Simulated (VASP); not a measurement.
A run of VASP 6.6.1:

INCAR

```
ALGO = Normal
EDIFF = 1E-7
ENCUT = 520
GGA = PE
ISIF = 2
ISMEAR = -1
ISPIN = 2
LASPH = T
LCHARG = T
LELF = T
LMAXMIX = 4
LORBIT = 11
LREAL = F
LVHAR = T
LWAVE = F
MAGMOM = 0 2
NBANDS = 22
NELM = 150
PREC = Accurate
SIGMA = 0.05
```

KPOINTS

```
k-points
0
Gamma
  12 12 7
```

Contents of POSCAR:

```
ZnCo
1.0
    2.6072238118      0.0000000000      0.0000000000
   -1.3036119059      2.2579220543      0.0000000000
    0.0000000000      0.0000000000      4.1716830000
Zn Co
1 1
Direct
    0.6666666667      0.3333333333      0.0000000000
    0.0000000000      0.0000000000      0.5000000000
```

Potentials or basis: VASP PAW PBE potentials, release 64 (Zn, Co).

The run is started by

```console
$ cat potpaw_PBE.64/Zn/POTCAR potpaw_PBE.64/Co/POTCAR > POTCAR
$ mpirun -np 1 vasp_std > vasp.out
```

Hardware: 1 thread of Intel(R) Xeon(R) 6975P-C (Granite Rapids), with other jobs on the host.

Task: How long does it take, and how much memory?

Result: It took 46 s on 1 thread of Intel(R) Xeon(R) 6975P-C (Granite Rapids) (shared host), peak memory 0.18 GiB. Counts: scf iterations 17, k points 76.
